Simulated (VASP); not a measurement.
# RbAu (Pm-3m) in VASP: single point with BLYP+D3(BJ)

Aim: the single point of RbAu with BLYP+D3(BJ).

All numbers are computed with VASP 6.6.1; they aren't measurements. Logs are shortened: lines on timing, memory, paths and dates and some standing lists are left out, and cuts for length are marked.

## (1) The cell of the first run

Symmetry: Pm-3m, No. 221, cubic system. The conventional cell has a = 4.034 Å, b = 4.034 Å, c = 4.034 Å, α = 90.00°, β = 90.00°, γ = 90.00°. Rb (site symmetry m-3m) has 8 Au at 3.49 Å and 6 Rb at 4.03 Å within 4.6 Å. Within 4.6 Å of Au (site symmetry m-3m) lie 8 Rb at 3.49 Å and 6 Au at 4.03 Å.

## (2) Single point, BLYP+D3(BJ)

The input, INCAR:

```
SYSTEM = RbAu
PREC = Accurate
ENCUT = 520
EDIFF = 1E-6
ISMEAR = 0
SIGMA = 0.01
LREAL = .FALSE.
LASPH = .TRUE.
NELM = 60
ALGO = Normal
ISIF = 2
LWAVE = .FALSE.
LCHARG = .FALSE.
GGA = B5
ALDAX = 1.0
AGGAX = 1.0
AGGAC = 1.0
ALDAC = 0.0
IVDW = 12
VDW_S6 = 1.0
VDW_S8 = 2.6996
VDW_A1 = 0.4298
VDW_A2 = 4.2359
NBANDS = 17
```

The input, KPOINTS:

```
regular mesh
0
G
  8 8 8
  0 0 0
```

The input, POSCAR:

```
RbAu
1.0
    4.0342427772      0.0000000000      0.0000000000
    0.0000000000      4.0342427772      0.0000000000
    0.0000000000      0.0000000000      4.0342427772
Rb Au
1 1
Direct
    0.5000000000      0.5000000000      0.5000000000
    0.0000000000      0.0000000000      0.0000000000
```

Potentials or basis: VASP PAW PBE potentials, release 64 (Rb_sv, Au).

Run with:

```console
$ cat potpaw_PBE.64/Rb_sv/POTCAR potpaw_PBE.64/Au/POTCAR > POTCAR
$ mpirun -np 1 vasp_std > vasp.out
```

OUTCAR:

```text
SYSTEM = RbAu
   PREC = Accurate
   ENCUT = 520
   EDIFF = 1E-6
   ISMEAR = 0
   LREAL = .FALSE.
   LASPH = .TRUE.
   NELM = 60
   ISIF = 2
   GGA = B5
   IVDW = 12
 IVDW          = 12

 ion  position               nearest neighbor table
   1  0.500  0.500  0.500-   2 3.49   2 3.49   2 3.49   2 3.49   2 3.49   2 3.49   2 3.49   2 3.49

   2  0.000  0.000  0.000-   1 3.49   1 3.49   1 3.49   1 3.49   1 3.49   1 3.49   1 3.49   1 3.49

  LATTYP: Found a simple cubic cell.
 ALAT       =     4.0342427772

  Lattice vectors:

 A1 = (   4.0342427772,   0.0000000000,   0.0000000000)
 A2 = (   0.0000000000,   4.0342427772,   0.0000000000)
 A3 = (   0.0000000000,   0.0000000000,   4.0342427772)

Analysis of symmetry for initial positions (statically):
=====================================================================
 Subroutine PRICEL returns:
 Original cell was already a primitive cell.

 Routine SETGRP: Setting up the symmetry group for a
 simple cubic supercell.

 Subroutine GETGRP returns: Found 48 space group operations
 (whereof 48 operations were pure point group operations)
 out of a pool of 48 trial point group operations.

The static configuration has the point symmetry O_h .

Analysis of symmetry for dynamics (positions and initial velocities):
=====================================================================
 Subroutine PRICEL returns:
 Original cell was already a primitive cell.

 Routine SETGRP: Setting up the symmetry group for a
 simple cubic supercell.

 Subroutine GETGRP returns: Found 48 space group operations
 (whereof 48 operations were pure point group operations)
 out of a pool of 48 trial point group operations.

The dynamic configuration has the point symmetry O_h .

 Subroutine INISYM returns: Found 48 space group operations
 (whereof 48 operations are pure point group operations),
 and found     1 'primitive' translations

----------------------------------------------------------------------------------------

                                     Primitive cell

  volume of cell :      65.6578

  direct lattice vectors                    reciprocal lattice vectors
     4.034242777  0.000000000  0.000000000     0.247877992  0.000000000  0.000000000
     0.000000000  4.034242777  0.000000000     0.000000000  0.247877992  0.000000000
     0.000000000  0.000000000  4.034242777     0.000000000  0.000000000  0.247877992

  length of vectors
     4.034242777  4.034242777  4.034242777     0.247877992  0.247877992  0.247877992

  position of ions in fractional coordinates (direct lattice)
     0.500000000  0.500000000  0.500000000
     0.000000000  0.000000000  0.000000000

  ion indices of the primitive-cell ions
   primitive index   ion index
                 1           1
                 2           2

----------------------------------------------------------------------------------------

 KPOINTS: regular mesh

Automatic generation of k-mesh.
 Grid dimensions read from file:
 generate k-points for:    8    8    8

 Generating k-lattice:

  Cartesian coordinates                     Fractional coordinates (reciprocal lattice)
     0.030984749  0.000000000  0.000000000     0.125000000  0.000000000  0.000000000
     0.000000000  0.030984749  0.000000000     0.000000000  0.125000000  0.000000000
     0.000000000  0.000000000  0.030984749     0.000000000  0.000000000  0.125000000

  Length of vectors
     0.030984749  0.030984749  0.030984749

  Shift w.r.t. Gamma in fractional coordinates (k-lattice)
     0.000000000  0.000000000  0.000000000

 Subroutine IBZKPT returns following result:
 ===========================================

 Found     35 irreducible k-points:

 Following reciprocal coordinates:
            Coordinates               Weight
  0.000000  0.000000  0.000000      1.000000
  0.125000  0.000000  0.000000      6.000000
  0.250000  0.000000  0.000000      6.000000
  0.375000  0.000000  0.000000      6.000000
  0.500000  0.000000  0.000000      3.000000
  0.125000  0.125000  0.000000     12.000000
[... 16 lines left out ...]
  0.375000  0.375000  0.125000     24.000000
  0.500000  0.375000  0.125000     24.000000
 [... further k-points ...]
   k-points           NKPTS =     35   k-points in BZ     NKDIM =     35   number of bands    NBANDS=     17
   number of dos      NEDOS =    301   number of ions     NIONS =      2
   total plane-waves  NPLWV =  27000
   dimension x,y,z NGX =    30 NGY =   30 NGZ =   30
   dimension x,y,z NGXF=    60 NGYF=   60 NGZF=   60
   ions per type =               1   1
   NGX,Y,Z   is equivalent  to a cutoff of  12.36, 12.36, 12.36 a.u.
   NGXF,Y,Z  is equivalent  to a cutoff of  24.73, 24.73, 24.73 a.u.
 SYSTEM =  RbAu
   PREC   = accura    normal or accurate (medium, high low for compatibility)
   ISTART =      0    job   : 0-new  1-cont  2-samecut
   ICHARG =      2    charge: 1-file 2-atom 10-const
   ISPIN  =      1    spin polarized calculation?
   LNONCOLLINEAR =      F non collinear calculations
   LSORBIT =      F    spin-orbit coupling
   LASPH  =      T    aspherical Exc in radial PAW
   ENCUT  =  520.0 eV  38.22 Ry    6.18 a.u.   7.50  7.50  7.50*2*pi/ulx,y,z
   NELM   =     60;   NELMIN=  2; NELMDL= -5     # of ELM steps
   EDIFF  = 0.1E-05   stopping-criterion for ELM
   LREAL  =      F    real-space projection
   EDIFFG = 0.1E-04   stopping-criterion for IOM
   NSW    =      0    number of steps for IOM
   IBRION =     -1    ionic relax: 0-MD 1-quasi-New 2-CG
   NFREE  =      0    steps in history (QN), initial steepest desc. (CG)
   ISIF   =      2    stress and relaxation
   ISYM   =      2    0-nonsym 1-usesym 2-fastsym
   POTIM  = 0.5000    time-step for ionic-motion
   TEBEG  =    0.0;   TEEND  =   0.0 temperature during run
   PSTRESS=    0.0 pullay stress
   NELECT =      20.0000    total number of electrons
   NUPDOWN=      -1.0000    fix difference up-down
   EMIN   =  10.00;   EMAX   =-10.00  energy-range for DOS
   EFERMI =   0.00;   METHOD = LEGACY
   ISMEAR =     0;   SIGMA  =   0.01  broadening in eV -4-tet -1-fermi 0-gaus
   EFERMI_NEDOS =   21; number of points for ismear=-14 and -15
   IALGO  =     38    algorithm
   IMIX   =      4    mixing-type and parameters
     AMIX     =   0.40;   BMIX     =  1.00
     AMIX_MAG =   1.60;   BMIX_MAG =  1.00
  volume/ion in A,a.u.               =      32.83       221.54
  Fermi-wavevector in a.u.,A,eV,Ry     =   1.101513  2.081557 16.508357  1.213330
  Thomas-Fermi vector in A             =   2.237941
   LORBIT       =      0    0 simple, 1 ext, 2 COOP (PROOUT), +10 PAW based schemes
   GGA     = B5    functional components
   LHFCALC =     F    Hartree Fock is set to
   AEXX    =    0.0000 exact exchange contribution
   IVDW    =    12    specifies the selected vdW correction
   LEPSILON=     F    determine dielectric tensor
   LRPA    =     F    only Hartree local field effects (RPA)
 non-spin polarized calculation
 Gauss-broadening in eV      SIGMA  =   0.01
  energy-cutoff  :      520.00
  volume of cell :       65.66
 maximum number of plane-waves:      1800
   NGX = 15   NGY = 15   NGZ = 15

 number of electron      20.0000001 magnetization

 Free energy of the ion-electron system (eV)
  ---------------------------------------------------
  ext. energy  EPLUGINS =         0.00000000
  ---------------------------------------------------
  free energy    TOTEN  =        -4.12353746 eV

  energy without entropy =       -4.12353746  energy(sigma->0) =       -4.12353746

 E-fermi :   2.7370     XC(G=0):  -8.2569

 val. band max:        2.6620481455   @ k =   0.5000   0.5000   0.5000
 cond. band min:       2.9540299539   @ k =   0.5000   0.0000   0.0000
 fundamental gap:      0.2919818084
 Fermi energy:         2.7369980921

 k-point     1 :       0.0000    0.0000    0.0000
  band No.  band energies     occupation
      1     -24.3918      2.00000
      2      -8.4002      2.00000
      3      -8.4002      2.00000
      4      -8.4002      2.00000
      5      -1.3838      2.00000
      6      -0.5044      2.00000
[... 9 lines left out ...]
     16      11.5841      0.00000
     17      11.5841      0.00000

 k-point     2 :       0.1250    0.0000    0.0000
  band No.  band energies     occupation
      1     -24.3879      2.00000
      2      -8.4784      2.00000
      3      -8.3960      2.00000
      4      -8.3960      2.00000
      5      -1.1817      2.00000
      6      -0.4886      2.00000
[... 9 lines left out ...]
     16      11.5480      0.00000
     17      12.0146      0.00000

 k-point     3 :       0.2500    0.0000    0.0000
  band No.  band energies     occupation
      1     -24.3783      2.00000
      2      -8.6578      2.00000
      3      -8.3857      2.00000
      4      -8.3857      2.00000
      5      -0.6759      2.00000
      6      -0.4497      2.00000
[... 9 lines left out ...]
     16      11.4615      0.00000
     17      12.9489      0.00000

 k-point     4 :       0.3750    0.0000    0.0000
  band No.  band energies     occupation
      1     -24.3687      2.00000
      2      -8.8261      2.00000
      3      -8.3754      2.00000
      4      -8.3754      2.00000
      5      -0.4101      2.00000
      6      -0.3313      2.00000
[... 9 lines left out ...]
     16      11.3760      0.00000
     17      13.5329      0.00000
[... 343 lines left out ...]
      1     -24.3491      2.00000
      2      -8.8156      2.00000
      3      -8.5651      2.00000
      4      -8.4047      2.00000
      5      -0.3326      2.00000
      6      -0.2608      2.00000
[... 9 lines left out ...]
     16      11.3794      0.00000
     17      12.5284      0.00000

 k-point    23 :       0.3750    0.3750    0.1250
  band No.  band energies     occupation
      1     -24.3441      2.00000
      2      -8.7283      2.00000
      3      -8.7057      2.00000
      4      -8.3935      2.00000
      5      -0.3861      2.00000
      6      -0.3065      2.00000
[... 9 lines left out ...]
     16      10.9354      0.00000
     17      12.2864      0.00000

 k-point    24 :       0.5000    0.3750    0.1250
  band No.  band energies     occupation
      1     -24.3404      2.00000
      2      -8.7733      2.00000
      3      -8.7009      2.00000
      4      -8.3857      2.00000
      5      -0.3986      2.00000
      6      -0.3453      2.00000
[... 9 lines left out ...]
     16      10.6621      0.00000
     17      12.5093      0.00000

 [... further k-points ...]

------------------------ aborting loop because EDIFF is reached ----------------------------------------

 Edisp (eV)   -1.48431

 E8    (eV) :    -1.1659

  FORCE on cell =-STRESS in cart. coord.  units (eV):
  Direction    XX          YY          ZZ          XY          YZ          ZX
  --------------------------------------------------------------------------------------
  -------------------------------------------------------------------------------------
  Total       0.04424     0.04424     0.04424     0.00000     0.00000     0.00000
  in kB       1.07960     1.07960     1.07960     0.00000     0.00000     0.00000
  external pressure =        1.08 kB  Pullay stress =        0.00 kB

 VOLUME and BASIS-vectors are now :
 -----------------------------------------------------------------------------
  energy-cutoff  :      520.00
  volume of cell :       65.66
      direct lattice vectors                 reciprocal lattice vectors
     4.034242777  0.000000000  0.000000000     0.247877992  0.000000000  0.000000000
     0.000000000  4.034242777  0.000000000     0.000000000  0.247877992  0.000000000
     0.000000000  0.000000000  4.034242777     0.000000000  0.000000000  0.247877992

 POSITION                                       TOTAL-FORCE (eV/Angst)
 -----------------------------------------------------------------------------------
      2.01712      2.01712      2.01712         0.000000      0.000000      0.000000
      0.00000      0.00000      0.00000         0.000000      0.000000      0.000000
 -----------------------------------------------------------------------------------
    total drift:                                0.000000      0.000000     -0.000000

  FREE ENERGIE OF THE ION-ELECTRON SYSTEM (eV)
  ---------------------------------------------------
  free  energy   TOTEN  =        -5.6078504698 eV

  energy  without entropy=       -5.6078504698  energy(sigma->0) =       -5.60785047
```

Wall time 26 s (1 thread of Intel Xeon Platinum 8488C (Sapphire Rapids), shared host); peak memory 0.2 GiB.

Results:

```
Free energy                : -5.6079 eV
Pressure                   : 0.1 GPa
Dispersion energy per atom : -0.742 eV
```

Caveat: the PAW data sets were made with another functional, which shifts forces and pressure a little; spin-orbit coupling is left out, which moves the levels of the heavy elements.
